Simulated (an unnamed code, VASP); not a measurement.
# Cross-check of Sr2CuTeO6 between VASP and the unnamed code

One calculation is typed for both programs; each brings its own data sets. How far apart do they land? The cell is taken from a series of runs on this material, whose earlier steps may have relaxed, scaled, displaced or heated it; both programs get it as it stands.

Method: plane waves, with VASP 6.6.1 beside it; PBEsol, DFT+U, in the unnamed code.

## 1. Starting point

The structure is tetragonal, space group I4/m (No. 87). The conventional cell has a = 5.431 Å, b = 5.431 Å, c = 8.466 Å, α = 90.00°, β = 90.00°, γ = 90.00°. Nearest to Sr lie 12 O at 2.64 to 3.10 Å. Nearest to Cu lie 6 O at 1.96 to 2.37 Å. Nearest to Te lie 6 O at 1.86 to 1.94 Å. Nearest to O lie 1 Te at 1.94 Å and 1 Cu at 1.96 Å and 4 Sr at 2.64 to 3.10 Å. Nearest to O lie 1 Te at 1.86 Å and 1 Cu at 2.37 Å and 4 Sr at 2.73 Å. Farther neighbours and most contacts between anions are not listed.

## 2. The unnamed code: relaxation of cell and atoms, PBEsol, DFT+U

The unnamed code runs on its default PAW (the set named soft_2) files.

The relaxed volume is the usual yardstick between codes: in a stiff, nearly cubic crystal its relative difference is about their pressure difference at one cell divided by the bulk modulus.

input.yaml

```yaml
crystal:
  lattice:
    - [-2.7154, 2.7154, 4.2332]
    - [2.7154, -2.7154, 4.2332]
    - [2.7154, 2.7154, -4.2332]
  atoms:
    - { symbol: Sr, position: [0.75, 0.25, 0.5] }
    - { symbol: Sr, position: [0.25, 0.75, 0.5] }
    - { symbol: Cu, position: [0.0, 0.0, 0.0], spin: 1.0 }
    - { symbol: Te, position: [0.5, 0.5, 0.0] }
    - { symbol: O, position: [0.206, 0.297, 0.503] }
    - { symbol: O, position: [0.297, 0.794, 0.091] }
    - { symbol: O, position: [0.794, 0.703, 0.497] }
    - { symbol: O, position: [0.703, 0.206, 0.909] }
    - { symbol: O, position: [0.28, 0.28, 0.0] }
    - { symbol: O, position: [0.72, 0.72, 0.0] }
kpoints:
  mp_grid: { grid: [6, 6, 6] }
hamiltonian:
  xc: pbesol
  hubbard:
    sites: [{ species: Cu, l: d, u_eff: 2.0 }]
    projectors: ortho-atomic
scf:
  occupations: { method: gaussian, width: 0.02 }
output:
  forces: true
  stress: true
  eigenvalues: true
  populations: true
magnetization:
  spin_polarized: true
relax:
  adjacent_minimum: "off"
  f_tol: 0.005
  max_steps: 60
  cell: { stress_tol: 0.03 }
```

On the command line:

```bash
> dft run input.yaml --threads 4 --pin off --max-ram 16384MiB --backend cpu --events-out ev --progress --plain --runs-dir out
```

Numbers of over 12 decimals in the logs are rounded to 6 here.

The log of the run:

```text
Engine: dft, aarch64-unknown-linux-gnu
Pseudopotentials: kind: paw
Pseudopotential: Sr, paw, valence charge 10, recommended cutoff 420 eV (normal), Sr.paw
Pseudopotential: Cu, paw, valence charge 19, recommended cutoff 420 eV (normal), Cu.paw
Pseudopotential: Te, paw, valence charge 16, recommended cutoff 420 eV (normal), Te.paw
Pseudopotential: O, paw, valence charge 6, recommended cutoff 420 eV (normal), O.paw
Functional definition: PBEsol
  exchange = pbesol_x
  correlation = pbesol_c
Crystal: 10 atoms, lattice volume = 124.852 Å³
Basis set: ecut = 420 eV, 2431 PW (Γ), exchange–correlation on 80×80×80 points (8 copies of the dense FFT grid, shifted against one another)
Bands: 56, of which v1, the nominal top of the filled ones, is band 46 counted from 1 (45 counted from 0)
Symmetry: 8 space group operations
Space group: I4/m (ITA 87), of the structure as read, at distance tolerance 5.0e-5 Å
Magnetic group: BNS 87.75 (UNI 735), of the structure as read, at distance tolerance 5.0e-5 Å
k-points: 36 of 216
Non-local potential: Sr, projectors of the file, l = 0: 3, l = 1: 2, l = 2: 2
Non-local potential: Cu, projectors of the file, l = 0: 3, l = 1: 2, l = 2: 3, l = 3: 1
Non-local potential: Te, projectors of the file, l = 0: 2, l = 1: 2, l = 2: 2, l = 3: 2
Non-local potential: O, projectors of the file, l = 0: 2, l = 1: 2, l = 2: 1
PAW form: soft (Blöchl's): semilocal exchange-correlation on the pseudo side does not see the compensation charge
PAW frozen core: Sr, regenerated for the run's functional, and the local potential with it (the file was generated under x = pbe(κ = 0.804, μ = 0.219515), c = pbe(β = 0.066725))
PAW frozen core: Cu, regenerated for the run's functional, and the local potential with it (the file was generated under x = pbe(κ = 0.804, μ = 0.219515), c = pbe(β = 0.066725))
PAW frozen core: Te, regenerated for the run's functional, and the local potential with it (the file was generated under x = pbe(κ = 0.804, μ = 0.219515), c = pbe(β = 0.066725))
PAW frozen core: O, regenerated for the run's functional, and the local potential with it (the file was generated under x = pbe(κ = 0.804, μ = 0.219515), c = pbe(β = 0.066725))
PAW one-centre angular grid: Sr, 110 points (default); XC on 64 Gauss nodes
PAW one-centre angular grid: Cu, 590 points (default); XC on 64 Gauss nodes
PAW one-centre angular grid: Te, 590 points (default); XC on 64 Gauss nodes
PAW one-centre angular grid: O, 110 points (default); XC on 64 Gauss nodes
Initial density: superposition of atomic densities (chi_scale 0.1, normalization cell, long waves kept (reshape's long-wave potential 0.01 eV rms))
Starting moments: Σ|m| = 1 μB on 1 of 10 sites
Initial wavefunctions: pseudopotential atomic-orbital guess
Functional: x = pbesol(κ = 0.804, μ = 0.123457), c = pbesol(β = 0.046)
SCF iter   1: F=—  HF=-23845.343514 eV  |F-HF|=—  |Δ(HF+E_count)|=         —  Δρ=4.41e-2 (↑3.71e-2 ↓4.41e-2)  dr2=8.63e0  dr2_m=5.63e-1  M=0.786 μB ∫|m|=0.810 μB  β_m=0.30  ethr=3.10e-3  ⟨swp⟩=8.1  Hψ=18521  notcnv=0
preconditioner: auto → Kerker (q_TF=auto, 2.588 Å⁻¹)  [metal: Δε(μ)=0.015 eV  Ē_g=13.581 eV  σ=0.020 eV  W_gap=0.36  n_scr=34 (ndim 8)  ℏωp=27.6 eV  f_vac=0.000  D(μ)=5.08/eV (n_scr^D=50)]
spin=Collinear: Kerker preconditioning applied to the charge; magnetization (m = ρ↑ − ρ↓) channel mixes plain (no charge-response kernel on spin).
SCF iter   2: F=—  HF=-23844.512564 eV  |F-HF|=—  |Δ(HF+E_count)|=   8.31e-1  Δρ=2.99e-2 (↑2.75e-2 ↓2.99e-2)  dr2=5.67e0  dr2_m=1.44e-1  M=0.944 μB ∫|m|=0.973 μB  β_m=0.30  ethr=3.10e-3  ⟨swp⟩=2.4  Hψ=5228  notcnv=0  defer=275
preconditioner: auto → Resta (q_TF=auto, 2.588 Å⁻¹)  ε∞=5.1  [insulator: Δε(μ)=0.048 eV  Ē_g=13.708 eV  σ=0.020 eV  W_gap=0.74  n_scr=34 (ndim 8)  ℏωp=27.6 eV  f_vac=0.000  D(μ)=0.85/eV (n_scr^D=0)  ε∞_Penn≈5.1]
spin=Collinear: Resta preconditioning applied to the charge; magnetization (m = ρ↑ − ρ↓) channel mixes plain (no charge-response kernel on spin).
SCF iter   3: F=—  HF=-23842.823612 eV  |F-HF|=—  |Δ(HF+E_count)|=    1.69e0  Δρ=1.49e-2 (↑1.02e-2 ↓1.49e-2)  dr2=7.07e-1  dr2_m=8.35e-2  M=1.000 μB ∫|m|=1.030 μB  β_m=0.30  ethr=3.10e-3  ⟨swp⟩=4.2  Hψ=8645  notcnv=0  defer=277
SCF iter   4: F=—  HF=-23842.610273 eV  |F-HF|=—  |Δ(HF+E_count)|=   2.13e-1  Δρ=1.03e-2 (↑1.03e-2 ↓6.99e-3)  dr2=2.00e-1  dr2_m=2.69e-2  M=1.000 μB ∫|m|=1.038 μB  β_m=1.00  ethr=7.77e-4  ⟨swp⟩=3.7  Hψ=7419  notcnv=0  defer=299
SCF iter   5: F=—  HF=-23842.606348 eV  |F-HF|=—  |Δ(HF+E_count)|=   3.93e-3  Δρ=3.03e-3 (↑3.00e-3 ↓3.03e-3)  dr2=4.47e-2  dr2_m=5.92e-4  M=1.000 μB ∫|m|=1.061 μB  β_m=0.30  ethr=2.20e-4  ⟨swp⟩=3.0  Hψ=6118  notcnv=0  defer=304
[...]
eigensolver tolerance schedule: the retry pair's looser diagonalisation over-reported the residual by 30734.46 of it (diagonalisation noise at an unbounded share of the residual, at the tolerance the schedule requests for it); recorded, not acted on — ethr = c·dr2/N_el stays at c = 1.0e-1
spin=Collinear: Resta preconditioning applied to the charge; magnetization (m = ρ↑ − ρ↓) channel mixes plain (no charge-response kernel on spin).
SCF iter   2: F=—  HF=-23842.766085 eV  |F-HF|=—  |Δ(HF+E_count)|=   1.58e-6  Δρ=3.47e-6 (↑3.20e-6 ↓3.47e-6)  dr2=1.08e-8  dr2_m=2.90e-10  M=1.000 μB ∫|m|=1.068 μB  β_m=0.43  ethr=2.72e-11  ⟨swp⟩=4.8  Hψ=13700  notcnv=0
SCF iter   3: F=—  HF=-23842.766085 eV  |F-HF|=—  |Δ(HF+E_count)|=   1.21e-8  Δρ=2.03e-6 (↑1.81e-6 ↓2.03e-6)  dr2=2.92e-9  dr2_m=1.72e-10  M=1.000 μB ∫|m|=1.068 μB  β_m=0.69  ethr=1.19e-11  ⟨swp⟩=2.0  Hψ=5430  notcnv=0
SCF iter   4: F=—  HF=-23842.766085 eV  |F-HF|=—  |Δ(HF+E_count)|=   8.32e-9  Δρ=4.76e-7 (↑3.29e-7 ↓4.76e-7)  dr2=3.63e-10  dr2_m=2.77e-11  M=1.000 μB ∫|m|=1.068 μB  β_m=0.71  ethr=3.21e-12  ⟨swp⟩=2.0  Hψ=7013  notcnv=0
SCF iter   5: F=—  HF=-23842.766085 eV  |F-HF|=—  |Δ(HF+E_count)|=  3.31e-10  Δρ=2.83e-7 (↑1.89e-7 ↓2.83e-7)  dr2=1.31e-10  dr2_m=7.96e-12  M=1.000 μB ∫|m|=1.068 μB  β_m=0.78  ethr=1.00e-12  ⟨swp⟩=2.0  Hψ=5616  notcnv=0
SCF iter   6: F=—  HF=-23842.766085 eV  |F-HF|=—  |Δ(HF+E_count)|=  1.24e-10  Δρ=5.17e-7 (↑2.31e-7 ↓5.17e-7)  dr2=4.42e-10  dr2_m=2.88e-11  M=1.000 μB ∫|m|=1.068 μB  β_m=0.61  ethr=1.00e-12  ⟨swp⟩=2.0  Hψ=7236  notcnv=0  recentre
SCF iter   7: F=-23842.766085 eV  HF=-23842.766085 eV  |F-HF|=3.64e-12  |Δ(HF+E_count)|=  8.37e-11  Δρ=1.07e-7 (↑8.11e-8 ↓1.07e-7)  dr2=1.66e-11  dr2_m=1.71e-12  M=1.000 μB ∫|m|=1.068 μB  ethr=1.00e-12  ⟨swp⟩=3.2  Hψ=14304  notcnv=0
SCF 10 converged in 7 iterations: F = -23842.766085 eV  dr2 = 1.66e-11
relax step  10: F+E_penalty+E_count = -23842.76608471 eV  Δ(F+E_penalty+E_count) = +7.840e-6 eV  max|allowed force component| = 5.294e-4 eV/Å  Δτ_max = 0.0000 Å  P = +0.000 GPa  Ω = 124.917 Å³  stress off target by 1.76e-2 GPa  SCF on the basis re-selected at this cell (its energy is not comparable with the rows above)  (7 SCF iters)
basis re-selected at this cell: Δ(F+E_penalty+E_count) = +7.840e-6 eV, ΔP = +0.000 GPa vs the last step (what re-selecting the basis moved, of the pressure what is left beyond the Pulay correction that the steps carried, after the strain that the cell walked since its last selection, with what the two solves' SCF thresholds leave and, on support functions, any second-order correction that the steps lacked; it is no m [...]
SCF converged after 7 iterations
Magnetization: 1.0000 μB (46.0000 up, 45.0000 down)
Absolute magnetization: 1.0569 μB (∫|ρ↑−ρ↓|, with the PAW one-centre terms)
Spin contamination: 0.0019 ħ² per cell (⟨S²⟩ above its minimum at these occupations)
Per-site moments (μB) at R_I (Å): [(-0.000677769, 1.072571), (-0.000677769, 1.072571), (0.612595, 0.811099), (0.00771253, 0.795386), (0.076407, 0.803818), (0.076407, 0.803818), (0.076407, 0.803818), (0.076407, 0.803818), (0.019609, 0.795386), (0.019609, 0.795386)]
Free energy (F): -23842.766085 eV
Harris-Foulkes:  -23842.766085 eV  (|F-HF|=3.64e-12)
Internal energy: -23842.766085 eV  (E = F + TS)
E sigma→0 (E₀):  -23842.766085 eV
Fermi energy:    10.433790 eV
--- Per-component energies (eV) ---
  E_band       = -752.610111
  E_kinetic    = 2027.202592
  E_local      = -9557.023538  (includes V_loc(G=0)·N_el)
  E_nonlocal   = 783.543209
  E_hartree    = 4121.043296
  E_xc         = -995.802509
  E_vxc        = -1108.055057  (∫ρ·V_xc dr)
  E_hubbard    = 0.336925  (on-site DFT+U / exact-exchange correction)
  E_vhub       = -8.671994  (the Hubbard potential's part of the band-sum identity)
  E_paw        = -12418.010693  (= ΣΔE_a)
  E_vpaw       = -1131.706855  (= ΣTr[D̂ρ^β])
  E_aug_tail   = 0.014816  (compensation charges beyond the density's cutoff)
  E_ewald      = -7805.131623
  E_core_change = 1.061440  (= ΣΔE_core)
  E_smearing   = -0.000000  (= −TS)
  E_closure    = 0.000000  (closes the sum)
  Σ components = -23842.766085   (vs F -23842.766085, Δ=0.00e0)
--- Forces (eV/Å), atoms counted from 1 ---
  atom   1  Sr    -0.00000000     0.00000000    -0.00000000
  atom   2  Sr     0.00000000     0.00000000     0.00000000
  atom   3  Cu    -0.00000000     0.00000000     0.00000000
  atom   4  Te    -0.00000000     0.00000000     0.00000000
  atom   5  O     -0.00022584     0.00006289     0.00000000
  atom   6  O     -0.00006289    -0.00022584    -0.00000000
  atom   7  O      0.00022584    -0.00006289     0.00000000
  atom   8  O      0.00006289     0.00022584     0.00000000
  atom   9  O      0.00000000    -0.00000000     0.00052936
  atom  10  O     -0.00000000     0.00000000    -0.00052936
  max |Σ_I F_I| component: 1.04e-17 eV/Å
--- Stress (GPa, compression-positive) ---
       -0.008739      -0.000002       0.000000
        0.000002      -0.008739      -0.000000
        0.000000      -0.000000       0.017620
  P = ⅓ Tr σ = 0.0000 GPa (0.000 kbar)
--- Band table (eV; the first three rows and the last of 72) ---
  k-point 0 ↑: bands = [... 42 lower, 9.4240, 9.4240, 9.4536, 10.0415, 11.8971, 14.7811, 15.4379, 15.6869, ... 6 higher]
  k-point 1 ↑: bands = [... 42 lower, 9.0900, 9.3349, 9.4104, 9.8646, 12.4550, 15.2334, 15.8238, 15.9343, ... 6 higher]
  k-point 2 ↑: bands = [... 42 lower, 9.0532, 9.3734, 9.3843, 9.9234, 13.5724, 16.2027, 16.5080, 16.7416, ... 6 higher]
  k-point 35 ↓: bands = [... 42 lower, 9.3910, 9.3910, 9.6773, 11.4900, 14.0992, 15.7087, 16.3171, 17.6994, ... 6 higher]
Occupation matrices written to <dir>
--- Relaxed structure (8 steps of the walk, 8 accepted, 2 SCFs on fresh bases) ---
  F+E_penalty+E_count = -23842.76608471 eV   max|allowed force component| = 5.294e-4 eV/Å   (the final SCF, on the basis selected at the relaxed cell)
  cell:  # Å, volume = 124.9167 Å³
    - [-2.698000, 2.698000, 4.290190]
    - [2.698000, -2.698000, 4.290190]
    - [2.698000, 2.698000, -4.290190]
  atoms:
    - { symbol: Sr, position: [0.75, 0.25, 0.500000] }
    - { symbol: Sr, position: [0.25, 0.75, 0.500000] }
    - { symbol: Cu, position: [2.9815605941700053e-19, 1.594066100030241e-19, 3.743240541743973e-19] }
    - { symbol: Te, position: [0.500000, 0.500000, 3.7432405417439827e-19] }
    - { symbol: O, position: [0.193752, 0.308622, 0.502373] }
    - { symbol: O, position: [0.308622, 0.806248, 0.114870] }
    - { symbol: O, position: [0.806248, 0.691378, 0.497627] }
    - { symbol: O, position: [0.691378, 0.193752, 0.885130] }
    - { symbol: O, position: [0.275277, 0.275277, 3.743240541743983e-19] }
    - { symbol: O, position: [0.724723, 0.724723, 3.743240541743984e-19] }
--- Löwdin populations: 10 sites ---
  site symbol       q [e]    m [muB]
     0     Sr      8.3069    -0.0011
     1     Sr      8.3069    -0.0011
     2     Cu     17.8653     0.5529
     3     Te     13.4468     0.0059
     4      O      7.0054     0.0968
     5      O      7.0054     0.0968
     6      O      7.0054     0.0968
     7      O      7.0054     0.0968
     8      O      7.0499     0.0239
     9      O      7.0499     0.0239
  spilling = 0.010470 (of n_electrons = 91.000000)
```

It took 1.7 min on 4 threads of Arm Neoverse V1, shared host; peak memory 0.9 GiB.

The column dr2 measures how far the density is from self-consistency, as an energy; F and HF (Harris–Foulkes) agree once it is small.

[end of part 1 of 2]

[Lines on the potential files, build, host, timing and source positions are cut from VASP's logs without a mark.]

[Logs are printed without paths, hosts, clocks, repeated set-up lines and the standing remarks that a program may print on its own settings, such as how far it seeks lower states.]

[Hosts, paths, dates, database ids (printed as entryN), source tags and the programs' standing remarks are cut or masked in the printed files.]

[VASP runs that did not converge can be left out without a line of their own.]
